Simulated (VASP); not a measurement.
# KSnSb in VASP: work function with PBE

Aim: the work function of KSnSb with PBE.

All numbers are computed with VASP 6.6.1; they aren't measurements. Logs are shortened: lines on timing, memory, paths and dates and some standing lists are left out, and cuts for length are marked.

## 1. The cell of the first run

The cell holds a slab with vacuum, 12 atoms: a = 4.350 Å, b = 4.350 Å, c = 38.779 Å, α = 90.00°, β = 90.00°, γ = 120.00°.

## 2. Work function, PBE (the (0 0 1) slab of KSnSb, cut from the database cell, not relaxed)

INCAR reads:

```
SYSTEM = KSnSb
ALGO = Normal
DIPOL = 0.5 0.5 0.495
EDIFF = 1E-6
ENCUT = 520
GGA = PE
IDIPOL = 3
ISIF = 2
ISMEAR = 0
LASPH = .TRUE.
LCHARG = .TRUE.
LDIPOL = .TRUE.
LELF = .TRUE.
LREAL = .FALSE.
LVACPOTAV = .TRUE.
LVHAR = .TRUE.
LWAVE = .FALSE.
NELM = 100
PREC = Accurate
SIGMA = 0.05
```

KPOINTS reads:

```
k-points
0
G
  7 7 1
  0 0 0
```

POSCAR reads:

```
KSnSb
1.0
    4.3499997807      0.0000000000      0.0000000000
   -2.1749998904      3.7672103165      0.0000000000
    0.0000000000      0.0000000000     38.7786395000
Sb Sn K
4 4 4
Direct
    0.3333333333      0.6666666666      0.1934054443
    0.6666666667      0.3333333334      0.3628415071
    0.3333333333      0.6666666666      0.5322775700
    0.6666666667      0.3333333334      0.7017136328
    0.0000000000      0.0000000000      0.2299019722
    0.0000000000      0.0000000000      0.3993380351
    0.0000000000      0.0000000000      0.5687740979
    0.0000000000      0.0000000000      0.7382101608
    0.3333333333      0.6666666666      0.2982863672
    0.6666666667      0.3333333334      0.4677224300
    0.3333333333      0.6666666666      0.6371584929
    0.6666666667      0.3333333334      0.8065945557
```

Potentials or basis: VASP PAW PBE potentials, release 64 (Sb, Sn_d, K_sv).

Started as:

```sh
$ cat potpaw_PBE.64/Sb/POTCAR potpaw_PBE.64/Sn_d/POTCAR potpaw_PBE.64/K_sv/POTCAR > POTCAR
$ mpirun -np 1 vasp_std > vasp.out
```

OUTCAR:

```text
SYSTEM = KSnSb
   EDIFF = 1E-6
   ENCUT = 520
   GGA = PE
   ISIF = 2
   ISMEAR = 0
   LASPH = .TRUE.
   LREAL = .FALSE.
   NELM = 100
   PREC = Accurate

 ion  position               nearest neighbor table
   1  0.333  0.667  0.193-   5 2.88   5 2.88   5 2.88
   2  0.667  0.333  0.363-   6 2.88   6 2.88   6 2.88   9 3.55   9 3.55   9 3.55
   3  0.333  0.667  0.532-   7 2.88   7 2.88   7 2.88  10 3.55  10 3.55  10 3.55
   4  0.667  0.333  0.702-   8 2.88   8 2.88   8 2.88  11 3.55  11 3.55  11 3.55
   5  0.000  0.000  0.230-   1 2.88   1 2.88   1 2.88   9 3.65   9 3.65   9 3.65
   6  0.000  0.000  0.399-   2 2.88   2 2.88   2 2.88  10 3.65  10 3.65  10 3.65
   7  0.000  0.000  0.569-   3 2.88   3 2.88   3 2.88  11 3.65  11 3.65  11 3.65
   8  0.000  0.000  0.738-   4 2.88   4 2.88   4 2.88  12 3.65  12 3.65  12 3.65
   9  0.333  0.667  0.298-   2 3.55   2 3.55   2 3.55   5 3.65   5 3.65   5 3.65
  10  0.667  0.333  0.468-   3 3.55   3 3.55   3 3.55   6 3.65   6 3.65   6 3.65
  11  0.333  0.667  0.637-   4 3.55   4 3.55   4 3.55   7 3.65   7 3.65   7 3.65
  12  0.667  0.333  0.807-   8 3.65   8 3.65   8 3.65

  LATTYP: Found a hexagonal cell.
 ALAT       =     4.3499997807
 C/A-ratio  =     8.9146302195

  Lattice vectors:

 A1 = (   4.3499997807,   0.0000000000,   0.0000000000)
 A2 = (  -2.1749998904,   3.7672103165,   0.0000000000)
 A3 = (   0.0000000000,   0.0000000000,  38.7786395000)

Analysis of symmetry for initial positions (statically):
=====================================================================
 Subroutine PRICEL returns:
 Original cell was already a primitive cell.

 Routine SETGRP: Setting up the symmetry group for a
 hexagonal supercell.

 Subroutine GETGRP returns: Found  6 space group operations
 (whereof  6 operations were pure point group operations)
 out of a pool of 24 trial point group operations.

The static configuration has the point symmetry C_3v.

Analysis of symmetry for dynamics (positions and initial velocities):
=====================================================================
 Subroutine PRICEL returns:
 Original cell was already a primitive cell.

 Routine SETGRP: Setting up the symmetry group for a
 hexagonal supercell.

 Subroutine GETGRP returns: Found  6 space group operations
 (whereof  6 operations were pure point group operations)
 out of a pool of 24 trial point group operations.

The dynamic configuration has the point symmetry C_3v.

 Subroutine INISYM returns: Found  6 space group operations
 (whereof  6 operations are pure point group operations),
 and found     1 'primitive' translations

----------------------------------------------------------------------------------------

                                     Primitive cell

  volume of cell :     635.4797

  direct lattice vectors                    reciprocal lattice vectors
     4.349999781  0.000000000  0.000000000     0.229885069  0.132724207  0.000000000
    -2.174999890  3.767210316  0.000000000     0.000000000  0.265448413  0.000000000
     0.000000000  0.000000000 38.778639500     0.000000000  0.000000000  0.025787393

  length of vectors
     4.349999781  4.349999781 38.778639500     0.265448413  0.265448413  0.025787393

  position of ions in fractional coordinates (direct lattice)
     0.333333333  0.666666667  0.193405444
     0.666666667  0.333333333  0.362841507
     0.333333333  0.666666667  0.532277570
     0.666666667  0.333333333  0.701713633
     0.000000000  0.000000000  0.229901972
     0.000000000  0.000000000  0.399338035
     0.000000000  0.000000000  0.568774098
     0.000000000  0.000000000  0.738210161
     0.333333333  0.666666667  0.298286367
     0.666666667  0.333333333  0.467722430
     0.333333333  0.666666667  0.637158493
     0.666666667  0.333333333  0.806594556

  ion indices of the primitive-cell ions
   primitive index   ion index
                 1           1
                 2           2
                 3           3
                 4           4
                 5           5
                 6           6
                 7           7
                 8           8
                 9           9
                10          10
                11          11
                12          12

----------------------------------------------------------------------------------------

 KPOINTS: k-points

Automatic generation of k-mesh.
 Grid dimensions read from file:
 generate k-points for:    7    7    1

 Generating k-lattice:

  Cartesian coordinates                     Fractional coordinates (reciprocal lattice)
     0.032840724  0.018960601  0.000000000     0.142857143  0.000000000  0.000000000
     0.000000000  0.037921202  0.000000000     0.000000000  0.142857143  0.000000000
     0.000000000  0.000000000  0.025787393     0.000000000  0.000000000  1.000000000

  Length of vectors
     0.037921202  0.037921202  0.025787393

  Shift w.r.t. Gamma in fractional coordinates (k-lattice)
     0.000000000  0.000000000  0.000000000

 Subroutine IBZKPT returns following result:
 ===========================================

 Found      8 irreducible k-points:

 Following reciprocal coordinates:
            Coordinates               Weight
  0.000000  0.000000  0.000000      1.000000
  0.142857  0.000000  0.000000      6.000000
  0.285714 -0.000000  0.000000      6.000000
  0.428571  0.000000  0.000000      6.000000
  0.142857  0.142857  0.000000      6.000000
  0.285714  0.142857  0.000000     12.000000
  0.428571  0.142857  0.000000      6.000000
  0.285714  0.285714  0.000000      6.000000
   k-points           NKPTS =      8   k-points in BZ     NKDIM =      8   number of bands    NBANDS=     67
   number of dos      NEDOS =    301   number of ions     NIONS =     12
   total plane-waves  NPLWV = 294912
   dimension x,y,z NGX =    32 NGY =   32 NGZ =  288
   dimension x,y,z NGXF=    64 NGYF=   64 NGZF=  576
   ions per type =               4   4   4
   NGX,Y,Z   is equivalent  to a cutoff of  12.23, 12.23, 12.35 a.u.
   NGXF,Y,Z  is equivalent  to a cutoff of  24.46, 24.46, 24.69 a.u.
 SYSTEM =  KSnSb
   PREC   = accura    normal or accurate (medium, high low for compatibility)
   ISTART =      0    job   : 0-new  1-cont  2-samecut
   ICHARG =      2    charge: 1-file 2-atom 10-const
   ISPIN  =      1    spin polarized calculation?
   LNONCOLLINEAR =      F non collinear calculations
   LSORBIT =      F    spin-orbit coupling
   LASPH  =      T    aspherical Exc in radial PAW
   ENCUT  =  520.0 eV  38.22 Ry    6.18 a.u.   8.09  8.09 72.10*2*pi/ulx,y,z
   NELM   =    100;   NELMIN=  2; NELMDL= -5     # of ELM steps
   EDIFF  = 0.1E-05   stopping-criterion for ELM
   LREAL  =      F    real-space projection
   EDIFFG = 0.1E-04   stopping-criterion for IOM
   NSW    =      0    number of steps for IOM
   IBRION =     -1    ionic relax: 0-MD 1-quasi-New 2-CG
   NFREE  =      0    steps in history (QN), initial steepest desc. (CG)
   ISIF   =      2    stress and relaxation
   ISYM   =      2    0-nonsym 1-usesym 2-fastsym
   POTIM  = 0.5000    time-step for ionic-motion
   TEBEG  =    0.0;   TEEND  =   0.0 temperature during run
   PSTRESS=    0.0 pullay stress
   NELECT =     112.0000    total number of electrons
   NUPDOWN=      -1.0000    fix difference up-down
   EMIN   =  10.00;   EMAX   =-10.00  energy-range for DOS
   EFERMI =   0.00;   METHOD = LEGACY
   ISMEAR =     0;   SIGMA  =   0.05  broadening in eV -4-tet -1-fermi 0-gaus
   EFERMI_NEDOS =   21; number of points for ismear=-14 and -15
   IALGO  =     38    algorithm
   IMIX   =      4    mixing-type and parameters
     AMIX     =   0.40;   BMIX     =  1.00
     AMIX_MAG =   1.60;   BMIX_MAG =  1.00
  volume/ion in A,a.u.               =      52.96       357.37
  Fermi-wavevector in a.u.,A,eV,Ry     =   0.917868  1.734519 11.462662  0.842482
  Thomas-Fermi vector in A             =   2.042886
   LORBIT       =      0    0 simple, 1 ext, 2 COOP (PROOUT), +10 PAW based schemes
   GGA     = PE    functional components
   LHFCALC =     F    Hartree Fock is set to
   AEXX    =    0.0000 exact exchange contribution
   IVDW    =     0    specifies the selected vdW correction
   LEPSILON=     F    determine dielectric tensor
   LRPA    =     F    only Hartree local field effects (RPA)
 non-spin polarized calculation
 Gauss-broadening in eV      SIGMA  =   0.05
  energy-cutoff  :      520.00
  volume of cell :      635.48
 maximum number of plane-waves:     17150
   NGX = 17   NGY = 17   NGZ =145

 dipolmoment           0.000000      0.000000      0.026191 electrons x Angstroem

 number of electron     112.0000002 magnetization

 dipolmoment           0.000000      0.000000     -0.185221 electrons x Angstroem

 Free energy of the ion-electron system (eV)
  ---------------------------------------------------
  ext. energy  EPLUGINS =         0.00000000
  ---------------------------------------------------
  free energy    TOTEN  =       -38.92252583 eV

  energy without entropy =      -38.91737381  energy(sigma->0) =      -38.91994982

 E-fermi :   1.6108     XC(G=0):  -6.0637

 val. band max:        1.5375077869   @ k =   0.2857  -0.0000   0.0000
 cond. band min:       1.6283633706   @ k =   0.0000   0.0000   0.0000
 fundamental gap:      0.0908555837
 Fermi energy:         1.6107989052

 k-point     1 :       0.0000    0.0000    0.0000
  band No.  band energies     occupation
      1     -30.5680      2.00000
      2     -29.8307      2.00000
      3     -29.7585      2.00000
      4     -29.4123      2.00000
      5     -20.0606      2.00000
      6     -20.0606      2.00000
[... 59 lines left out ...]
     66       3.7893      0.00000
     67       3.9138      0.00000

 k-point     2 :       0.1429    0.0000    0.0000
  band No.  band energies     occupation
      1     -30.5666      2.00000
      2     -29.8292      2.00000
      3     -29.7570      2.00000
      4     -29.4109      2.00000
      5     -20.0619      2.00000
      6     -20.0583      2.00000
[... 59 lines left out ...]
     66       3.9987      0.00000
     67       4.1479      0.00000

 k-point     3 :       0.2857   -0.0000    0.0000
  band No.  band energies     occupation
      1     -30.5634      2.00000
      2     -29.8259      2.00000
      3     -29.7537      2.00000
      4     -29.4075      2.00000
      5     -20.0651      2.00000
      6     -20.0532      2.00000
[... 59 lines left out ...]
     66       4.3308      0.00000
     67       4.4752      0.00000

 k-point     4 :       0.4286    0.0000    0.0000
  band No.  band energies     occupation
      1     -30.5609      2.00000
      2     -29.8232      2.00000
      3     -29.7510      2.00000
      4     -29.4048      2.00000
      5     -20.0677      2.00000
      6     -20.0492      2.00000
[... 59 lines left out ...]
     66       4.2581      0.00000
     67       4.3285      0.00000

 k-point     5 :       0.1429    0.1429    0.0000
  band No.  band energies     occupation
      1     -30.5643      2.00000
      2     -29.8268      2.00000
      3     -29.7546      2.00000
      4     -29.4084      2.00000
      5     -20.0636      2.00000
      6     -20.0552      2.00000
[... 59 lines left out ...]
     66       4.2076      0.00000
     67       4.3375      0.00000

 k-point     6 :       0.2857    0.1429    0.0000
  band No.  band energies     occupation
      1     -30.5615      2.00000
      2     -29.8238      2.00000
      3     -29.7516      2.00000
      4     -29.4054      2.00000
      5     -20.0656      2.00000
      6     -20.0516      2.00000
[... 59 lines left out ...]
     66       4.0694      0.00000
     67       4.2249      0.00000

 k-point     7 :       0.4286    0.1429    0.0000
  band No.  band energies     occupation
      1     -30.5602      2.00000
      2     -29.8225      2.00000
      3     -29.7503      2.00000
      4     -29.4041      2.00000
      5     -20.0665      2.00000
      6     -20.0500      2.00000
[... 59 lines left out ...]
     66       3.9861      0.00000
     67       4.1394      0.00000

 k-point     8 :       0.2857    0.2857    0.0000
  band No.  band energies     occupation
      1     -30.5599      2.00000
      2     -29.8221      2.00000
      3     -29.7500      2.00000
      4     -29.4038      2.00000
      5     -20.0644      2.00000
      6     -20.0518      2.00000
[... 59 lines left out ...]
     66       4.3153      0.00000
     67       4.4157      0.00000

------------------------ aborting loop because EDIFF is reached ----------------------------------------

  FORCE on cell =-STRESS in cart. coord.  units (eV):
  Direction    XX          YY          ZZ          XY          YZ          ZX
  --------------------------------------------------------------------------------------
  -------------------------------------------------------------------------------------
  Total        4.8491500      4.8491500      2.2862568     -0.0000000      0.0000000      0.0000000
  in kB       12.2257223     12.2257223      5.7641322     -0.0000000      0.0000000      0.0000000
  external PRESSURE =      10.0718589 kB  Pullay stress =       0.0000000 kB

 VOLUME and BASIS-vectors are now :
 -----------------------------------------------------------------------------
  energy-cutoff  :      520.00
  volume of cell :      635.48
      direct lattice vectors                 reciprocal lattice vectors
     4.349999781  0.000000000  0.000000000     0.229885069  0.132724207  0.000000000
    -2.174999890  3.767210316  0.000000000     0.000000000  0.265448413  0.000000000
     0.000000000  0.000000000 38.778639500     0.000000000  0.000000000  0.025787393

 POSITION                                       TOTAL-FORCE (eV/Angst)
 -----------------------------------------------------------------------------------
     -0.00000      2.51147      7.50000         0.000000      0.000000      0.026666
      2.17500      1.25574     14.07050        -0.000000      0.000000     -0.244231
     -0.00000      2.51147     20.64100        -0.000000      0.000000     -0.294586
      2.17500      1.25574     27.21150        -0.000000     -0.000000     -0.182673
      0.00000      0.00000      8.91529         0.000000      0.000000      0.011086
      0.00000      0.00000     15.48579         0.000000      0.000000      0.276517
      0.00000      0.00000     22.05629         0.000000      0.000000      0.307802
      0.00000      0.00000     28.62679        -0.000000      0.000000      0.299344
     -0.00000      2.51147     11.56714        -0.000000      0.000000     -0.136198
      2.17500      1.25574     18.13764        -0.000000     -0.000000     -0.019117
     -0.00000      2.51147     24.70814         0.000000      0.000000     -0.033746
      2.17500      1.25574     31.27864        -0.000000      0.000000     -0.010866
 -----------------------------------------------------------------------------------
    total drift:                               -0.000000      0.000000     -0.000756

  FREE ENERGIE OF THE ION-ELECTRON SYSTEM (eV)
  ---------------------------------------------------
  free  energy   TOTEN  =       -38.9225258309 eV

  energy  without entropy=      -38.9173738144  energy(sigma->0) =      -38.91994982

 vacuum level on the upper side and lower side of the slab         4.279         6.361
```

It took 11 min on 1 thread of Intel Xeon 6975P-C (Granite Rapids), shared host; peak memory 0.79 GiB.

What came out:

| Quantity | Value |
| --- | --- |
| Free energy | -38.9225 eV |
| Largest force | 0.308 eV/Å |
| Band gap on the k mesh | none (metal or under the smearing width) |
| Work function of the upper face | 2.67 eV |
| Work function of the lower face | 4.75 eV |

Forces in eV/Å, atoms in the order of the input:
```
Sb   0.000  0.000  0.027
Sb   0.000  0.000 -0.244
Sb   0.000  0.000 -0.295
Sb   0.000  0.000 -0.183
Sn   0.000  0.000  0.011
Sn   0.000  0.000  0.277
Sn   0.000  0.000  0.308
Sn   0.000  0.000  0.299
K    0.000  0.000 -0.136
K    0.000  0.000 -0.019
K    0.000  0.000 -0.034
K    0.000  0.000 -0.011
```

Spin-orbit coupling is left out, which matters for the levels of Sb.
